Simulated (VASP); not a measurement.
# LaGe2Ru2: the relaxed cell at several levels of theory, part 2 of 2

Which functional gives which lattice for LaGe2Ru2? The starting structure is a computed structure from the Materials Project. The first relaxation on each setting starts from this cell expanded by 3 % in volume.

VASP 6.6.1.

Results so far: PBEsol 18.30 Å³ an atom; LDA 17.94 Å³ an atom.

### 4. Relaxation with PBE

Level of this step: PBE; plane waves and PAW (La, Ru_pv, Ge_d) (VASP).

PBE, the usual starting point, adds the gradient of the density. This run starts from the cell of an earlier relaxation, which isn't shown; the restart sets up the plane waves anew.

INCAR

```
SYSTEM = LaGe2Ru2
PREC = Accurate
ENCUT = 450
EDIFF = 1E-06
NELM = 100
ISMEAR = 1
SIGMA = 0.15
LREAL = .FALSE.
ALGO = Normal
GGA = PE
NBANDS = 41
LASPH = .TRUE.
LORBIT = 11
LWAVE = .FALSE.
LCHARG = .FALSE.
KPAR = 8
IBRION = 2
NSW = 50
ISIF = 3
EDIFFG = -0.006
```

POSCAR

```
LaGe2Ru2
1.0
   -2.1628400436      2.1628400436      5.0898239498
    2.1628400436     -2.1628400436      5.0898239498
    2.1628400436      2.1628400436     -5.0898239498
La Ru Ge
1 2 2
Direct
    0.0000000000      0.0000000000      0.0000000000
    0.7500000000      0.2500000000      0.5000000000
    0.2500000000      0.7500000000      0.5000000000
    0.3643938922      0.3643938922      0.0000000000
    0.6356061078      0.6356061078      0.0000000000
```

KPOINTS

```
Automatic mesh
0
Gamma
10 10 10
0 0 0
```

PAW data sets: La, Ru_pv and Ge_d (PBE family, release 64).

Launch:

```console
$ mpirun -np 8 vasp_std
```

Output:

```text
[banner, memory and clock lines left out]
running    8 mpi-ranks, on    1 nodes
[...]
[... a notice as in an earlier step ...]

 LDA part: xc-table for (Slater+PW92), standard interpolation
 POSCAR, INCAR and KPOINTS ok, starting setup
[...]
entering main loop
       N       E                     dE             d eps       ncg     rms          rms(c)
DAV:   1     0.776717024570E+03    0.77672E+03   -0.28612E+04 10416   0.331E+03
DAV:   2     0.105268771455E+03   -0.67145E+03   -0.63483E+03  8420   0.788E+02
DAV:   3    -0.184444303459E+02   -0.12371E+03   -0.11777E+03  8890   0.231E+02
DAV:   4    -0.355836728600E+02   -0.17139E+02   -0.16141E+02 13176   0.751E+01
[...]
DAV:  12    -0.356976497106E+02   -0.80406E-05   -0.12767E-04 14040   0.677E-02    0.158E-02
DAV:  13    -0.356976507632E+02   -0.10526E-05   -0.18891E-05 12331   0.337E-02    0.705E-03
DAV:  14    -0.356976502216E+02    0.54158E-06   -0.14149E-06  7864   0.888E-03
   1 F= -.35697650E+02 E0= -.35698656E+02  d E =-.356977E+02
[...]
DAV:   6    -0.356976180597E+02   -0.22336E-05   -0.12959E-05  9944   0.256E-02    0.357E-03
DAV:   7    -0.356976182388E+02   -0.17904E-06   -0.81031E-07  6852   0.118E-02
   2 F= -.35697618E+02 E0= -.35698626E+02  d E =0.319828E-04
 trial-energy change:    0.000032  1 .order    0.000026   -0.000074    0.000125
 step:   0.3285(harm=  0.3714)  dis= 0.00002  next Energy=   -35.697662 (dE=-0.119E-04)
[...]
N       E                     dE             d eps       ncg     rms          rms(c)
DAV:   1    -0.356987307112E+02   -0.11127E-02   -0.18021E-02 10994   0.125E+00    0.253E-01
DAV:   2    -0.356982841169E+02    0.44659E-03   -0.10742E-02 11591   0.591E-01    0.160E-01
DAV:   3    -0.356977096775E+02    0.57444E-03   -0.24647E-03 11758   0.306E-01    0.447E-02
DAV:   4    -0.356976723513E+02    0.37326E-04   -0.34892E-04 12189   0.138E-01    0.180E-02
DAV:   5    -0.356976646574E+02    0.76940E-05   -0.44000E-05 12383   0.556E-02    0.120E-02
DAV:   6    -0.356976604599E+02    0.41975E-05   -0.58095E-06  9295   0.175E-02    0.231E-03
DAV:   7    -0.356976604308E+02    0.29106E-07   -0.37136E-07  6616   0.852E-03
   3 F= -.35697660E+02 E0= -.35698667E+02  d E =-.102091E-04
[...]
reached required accuracy - stopping structural energy minimisation
```

The job ended after 2.9 min (8 MPI ranks of Intel Xeon Platinum 8259CL at 2.50GHz (Skylake/Cascade Lake), shared host; peak memory 4.4 GiB).

OUTCAR, selected parts (step 4):

```text
  Total        0.0000918      0.0000918      0.0046929      0.0000000     -0.0000000      0.0000000
  in kB        0.0015455      0.0015455      0.0789860      0.0000000     -0.0000000      0.0000000
  external PRESSURE =       0.0273590 kB  Pullay stress =       0.0000000 kB

 POSITION                                       TOTAL-FORCE (eV/Angst)
 -----------------------------------------------------------------------------------
      0.00000      0.00000      0.00000         0.000000      0.000000     -0.000000
      0.00000      2.16247      2.54457         0.000000      0.000000     -0.000000
      2.16247      0.00000      2.54457         0.000000      0.000000     -0.000000
      0.00000      0.00000      3.70888        -0.000000     -0.000000      0.002198
      0.00000      0.00000      6.46939         0.000000      0.000000     -0.002198
 -----------------------------------------------------------------------------------
    total drift:                               -0.000000     -0.000000      0.000000

  FREE ENERGIE OF THE ION-ELECTRON SYSTEM (eV)
  ---------------------------------------------------
  free  energy   TOTEN  =       -35.6976604308 eV

  energy  without entropy=      -35.7006803508  energy(sigma->0) =      -35.69866707

[... 2 parts as in an earlier step ...]

[... 2 further parts left out ...]
[key lines of the parts left out:]
E-fermi :   9.0863
```

With PBE the relaxed cell holds 19.039 Å³ an atom, +1.11 % against the starting cell, with a = 4.325 Å and c = 10.178 Å. That is +4.03 % from PBEsol.

### 5. Relaxation with PBEsol + D3(BJ)

D3 with Becke-Johnson damping keeps a finite attraction at short range. This run starts from the cell of an earlier relaxation, which isn't shown; the restart sets up the plane waves anew.

Changes to INCAR since step 4:

```diff
@@ -9,3 +9,4 @@
 ALGO = Normal
-GGA = PE
+GGA = PS
+IVDW = 12
 NBANDS = 41
```

POSCAR

```
LaGe2Ru2
1.0
   -2.1154517107      2.1154517107      4.9518801993
    2.1154517107     -2.1154517107      4.9518801993
    2.1154517107      2.1154517107     -4.9518801993
La Ru Ge
1 2 2
Direct
    0.0000000000      0.0000000000      0.0000000000
    0.7500000000      0.2500000000      0.5000000000
    0.2500000000      0.7500000000      0.5000000000
    0.3675447672      0.3675447672      0.0000000000
    0.6324552328      0.6324552328      0.0000000000
```

KPOINTS is that of step 4.

Launch:

```console
$ mpirun -np 8 vasp_std
```

Output:

```text
[banner, memory and clock lines left out]
running    8 mpi-ranks, on    1 nodes
[...]
[... a notice as in an earlier step ...]

 [... a notice as in an earlier step ...]

 LDA part: xc-table for (Slater+PW92), standard interpolation
 POSCAR, INCAR and KPOINTS ok, starting setup
[...]
entering main loop
       N       E                     dE             d eps       ncg     rms          rms(c)
DAV:   1     0.765028143048E+03    0.76503E+03   -0.28547E+04 10550   0.336E+03
DAV:   2     0.101114391298E+03   -0.66391E+03   -0.62621E+03  8388   0.766E+02
DAV:   3    -0.226604364306E+02   -0.12377E+03   -0.11735E+03  8953   0.232E+02
DAV:   4    -0.393339411650E+02   -0.16674E+02   -0.15820E+02 13221   0.760E+01
[...]
DAV:  14    -0.389151469191E+02   -0.52642E-05   -0.21331E-05 12872   0.158E-02    0.734E-03
DAV:  15    -0.389151489835E+02   -0.20644E-05   -0.20716E-05 12040   0.160E-02    0.173E-03
DAV:  16    -0.389151489723E+02    0.11165E-07   -0.22304E-06 10592   0.761E-03
   1 F= -.41446805E+02 E0= -.41447999E+02  d E =-.414468E+02
[... from here on, the cycles between the ionic steps are left out ...]
   2 F= -.41446754E+02 E0= -.41447949E+02  d E =0.516829E-04
   3 F= -.41446840E+02 E0= -.41448035E+02  d E =-.352538E-04
   4 F= -.41446851E+02 E0= -.41448050E+02  d E =-.102152E-04
 trial-energy change:   -0.000010  1 .order   -0.000011   -0.000023    0.000002
 step:   0.8133(harm=  0.8133)  dis= 0.00059  next Energy=   -41.446851 (dE=-0.108E-04)
 reached required accuracy - stopping structural energy minimisation
```

Elapsed: 3.8 min, on 8 MPI ranks; peak memory 4 GiB.

From OUTCAR (step 5):

```text
 Edisp (eV)   -2.53396

 Edisp (eV)   -2.53443

  Total       0.02345     0.02345     0.02096     0.00000    -0.00000     0.00000
  in kB       0.42434     0.42434     0.37928     0.00000    -0.00000     0.00000
  external pressure =        0.41 kB  Pullay stress =        0.00 kB

 POSITION                                       TOTAL-FORCE (eV/Angst)
 -----------------------------------------------------------------------------------
      2.11495      2.11495     -4.94898         0.000000      0.000000      0.000000
      0.00000      2.11495      2.47449         0.000000      0.000000      0.000000
      2.11495      0.00000      2.47449         0.000000      0.000000      0.000000
      0.00000      0.00000      3.63867         0.000000      0.000000      0.001312
      0.00000      0.00000      6.25930        -0.000000     -0.000000     -0.001312
 -----------------------------------------------------------------------------------
    total drift:                               -0.000000      0.000000     -0.000000

  FREE ENERGIE OF THE ION-ELECTRON SYSTEM (eV)
  ---------------------------------------------------
  free  energy   TOTEN  =       -41.4468506652 eV

  energy  without entropy=      -41.4504489852  energy(sigma->0) =      -41.44805011

[... 2 parts as in an earlier step ...]

[... 2 further parts left out ...]
[key lines of the parts left out:]
E-fermi :   9.8190
```

With PBEsol + D3(BJ) the relaxed cell holds 17.709 Å³ an atom, -5.95 % against the starting cell, with a = 4.230 Å and c = 9.898 Å. That is -3.23 % from PBEsol.

### 6. Relaxation with r2SCAN

r2SCAN adds the kinetic-energy density, costs more than a GGA and is run with LASPH. This run starts from the cell of an earlier relaxation, which isn't shown and was stopped at its time limit.

Changes to INCAR since step 5:

```diff
@@ -9,6 +9,5 @@
 ALGO = Normal
-GGA = PS
-IVDW = 12
+METAGGA = R2SCAN
+LASPH = .TRUE.
 NBANDS = 41
-LASPH = .TRUE.
 LORBIT = 11
```

POSCAR

```
LaGe2Ru2
1.0
   -2.1533327781      2.1533327781      5.0773953419
    2.1533327781     -2.1533327781      5.0773953419
    2.1533327781      2.1533327781     -5.0773953419
La Ru Ge
1 2 2
Direct
    0.0000000000      0.0000000000      0.0000000000
    0.7500000000      0.2500000000      0.5000000000
    0.2500000000      0.7500000000      0.5000000000
    0.3622178651      0.3622178651      0.0000000000
    0.6377821349      0.6377821349      0.0000000000
```

KPOINTS is that of step 5.

Launch:

```console
$ mpirun -np 8 vasp_std
```

Output:

```text
[banner, memory and clock lines left out]
running    8 mpi-ranks, on    1 nodes
[...]
[... a notice as in an earlier step ...]

 [... a notice as in an earlier step ...]

 LDA part: xc-table for (None), standard interpolation
 POSCAR, INCAR and KPOINTS ok, starting setup
[...]
entering main loop
       N       E                     dE             d eps       ncg     rms          rms(c)
DAV:   1     0.719847565934E+03    0.71985E+03   -0.29342E+04 10551   0.342E+03
DAV:   2     0.216552939536E+02   -0.69819E+03   -0.65771E+03  8420   0.800E+02
DAV:   3    -0.109888371546E+03   -0.13154E+03   -0.12517E+03  9168   0.241E+02
DAV:   4    -0.127017963774E+03   -0.17130E+02   -0.16331E+02 13148   0.788E+01
[...]
DAV:  19    -0.112073122996E+03   -0.34218E-04   -0.27670E-04 10940   0.498E-02    0.127E-02
DAV:  20    -0.112073124424E+03   -0.14277E-05   -0.58161E-05 13000   0.206E-02    0.651E-03
DAV:  21    -0.112073124103E+03    0.32127E-06   -0.33197E-06  9367   0.567E-03
   1 F= -.11207312E+03 E0= -.11207365E+03  d E =-.112073E+03
[... from here on, the cycles between the ionic steps are left out ...]
   2 F= -.11207361E+03 E0= -.11207412E+03  d E =-.487959E-03
   3 F= -.11207375E+03 E0= -.11207424E+03  d E =-.623194E-03
   4 F= -.11207375E+03 E0= -.11207424E+03  d E =-.625552E-03
   5 F= -.11207377E+03 E0= -.11207427E+03  d E =-.193076E-04
   6 F= -.11207377E+03 E0= -.11207427E+03  d E =-.238224E-04
   7 F= -.11207377E+03 E0= -.11207427E+03  d E =-.231075E-04
   8 F= -.11207377E+03 E0= -.11207427E+03  d E =-.237637E-04
   9 F= -.11207378E+03 E0= -.11207429E+03  d E =-.940064E-05
 trial-energy change:   -0.000009  1 .order   -0.000010   -0.000028    0.000008
 step:   0.8607(harm=  0.8607)  dis= 0.00082  next Energy=  -112.073784 (dE=-0.110E-04)
 reached required accuracy - stopping structural energy minimisation
```

Run time: 24 min. Hardware: 8 MPI ranks; peak memory 4.6 GiB.

Parts of OUTCAR (step 6):

```text
  Total        0.0168698      0.0168698      0.0093046      0.0000000      0.0000000      0.0000000
  in kB        0.2877063      0.2877063      0.1586857      0.0000000      0.0000000      0.0000000
  external PRESSURE =       0.2446994 kB  Pullay stress =       0.0000000 kB

 POSITION                                       TOTAL-FORCE (eV/Angst)
 -----------------------------------------------------------------------------------
      0.00000      0.00000     10.12535         0.000000      0.000000      0.000000
      0.00000      2.15385      2.53134         0.000000      0.000000      0.000000
      2.15385      0.00000      2.53134         0.000000      0.000000      0.000000
      0.00000      0.00000      3.67440         0.000000      0.000000     -0.003001
      0.00000      0.00000      6.45096        -0.000000     -0.000000      0.003001
 -----------------------------------------------------------------------------------
    total drift:                               -0.000000      0.000000      0.000000

  FREE ENERGIE OF THE ION-ELECTRON SYSTEM (eV)
  ---------------------------------------------------
  free  energy   TOTEN  =      -112.0737828190 eV

  energy  without entropy=     -112.0753092523  energy(sigma->0) =     -112.07429163

[... 2 parts as in an earlier step ...]

[... 2 further parts left out ...]
[key lines of the parts left out:]
E-fermi :   9.2572
```

Logs of long relaxations may skip ionic steps without a mark.

With r2SCAN the relaxed cell holds 18.789 Å³ an atom, -0.21 % against the starting cell, with a = 4.308 Å and c = 10.125 Å. That is +2.67 % from PBEsol.

### 7. The runs compared

```tsv
level	volume (Å³/atom)	against the starting cell (%)	a (Å)	c (Å)	pressure left (GPa)	core minutes
PBEsol	18.3	-2.81	4.2694	10.0398	0.0	106.0
LDA	17.939	-4.73	4.2444	9.9579	-0.02	115.0
PBE	19.039	1.11	4.3249	10.1783	0.0	68.4
PBEsol + D3(BJ)	17.709	-5.95	4.2299	9.898	0.04	152.0
r2SCAN	18.789	-0.21	4.3077	10.1254	0.02	393.0
```

Core minutes are wall time times ranks, summed over the relaxations behind a row (those for a bulk modulus apart), on shared hosts.

### 8. Results

* volume, PBEsol: 18.30 Å³/atom
* volume, LDA: 17.94 Å³/atom
* volume, PBE: 19.04 Å³/atom
* volume, PBEsol + D3(BJ): 17.71 Å³/atom
* volume, r2SCAN: 18.79 Å³/atom

In words: Across 5 levels the volume of LaGe2Ru2 spans 7.5 %, from 17.71 Å³ an atom (PBEsol + D3(BJ)) to 19.04 Å³ (PBE). Adding D3(BJ) to PBEsol changes the volume by -3.2 %. All runs keep the symmetry of the start, so they can't find a distortion of lower symmetry. Further runs on this material are not shown.

[Lines on the potential files, build, host, timing and source positions are cut from VASP's logs without a mark.]

[Logs are printed without paths, hosts, clocks, repeated set-up lines and the standing remarks that a program may print on its own settings, such as how far it seeks lower states.]

[Hosts, paths, dates, database ids (printed as entryN), source tags and the programs' standing remarks are cut or masked in the printed files.]
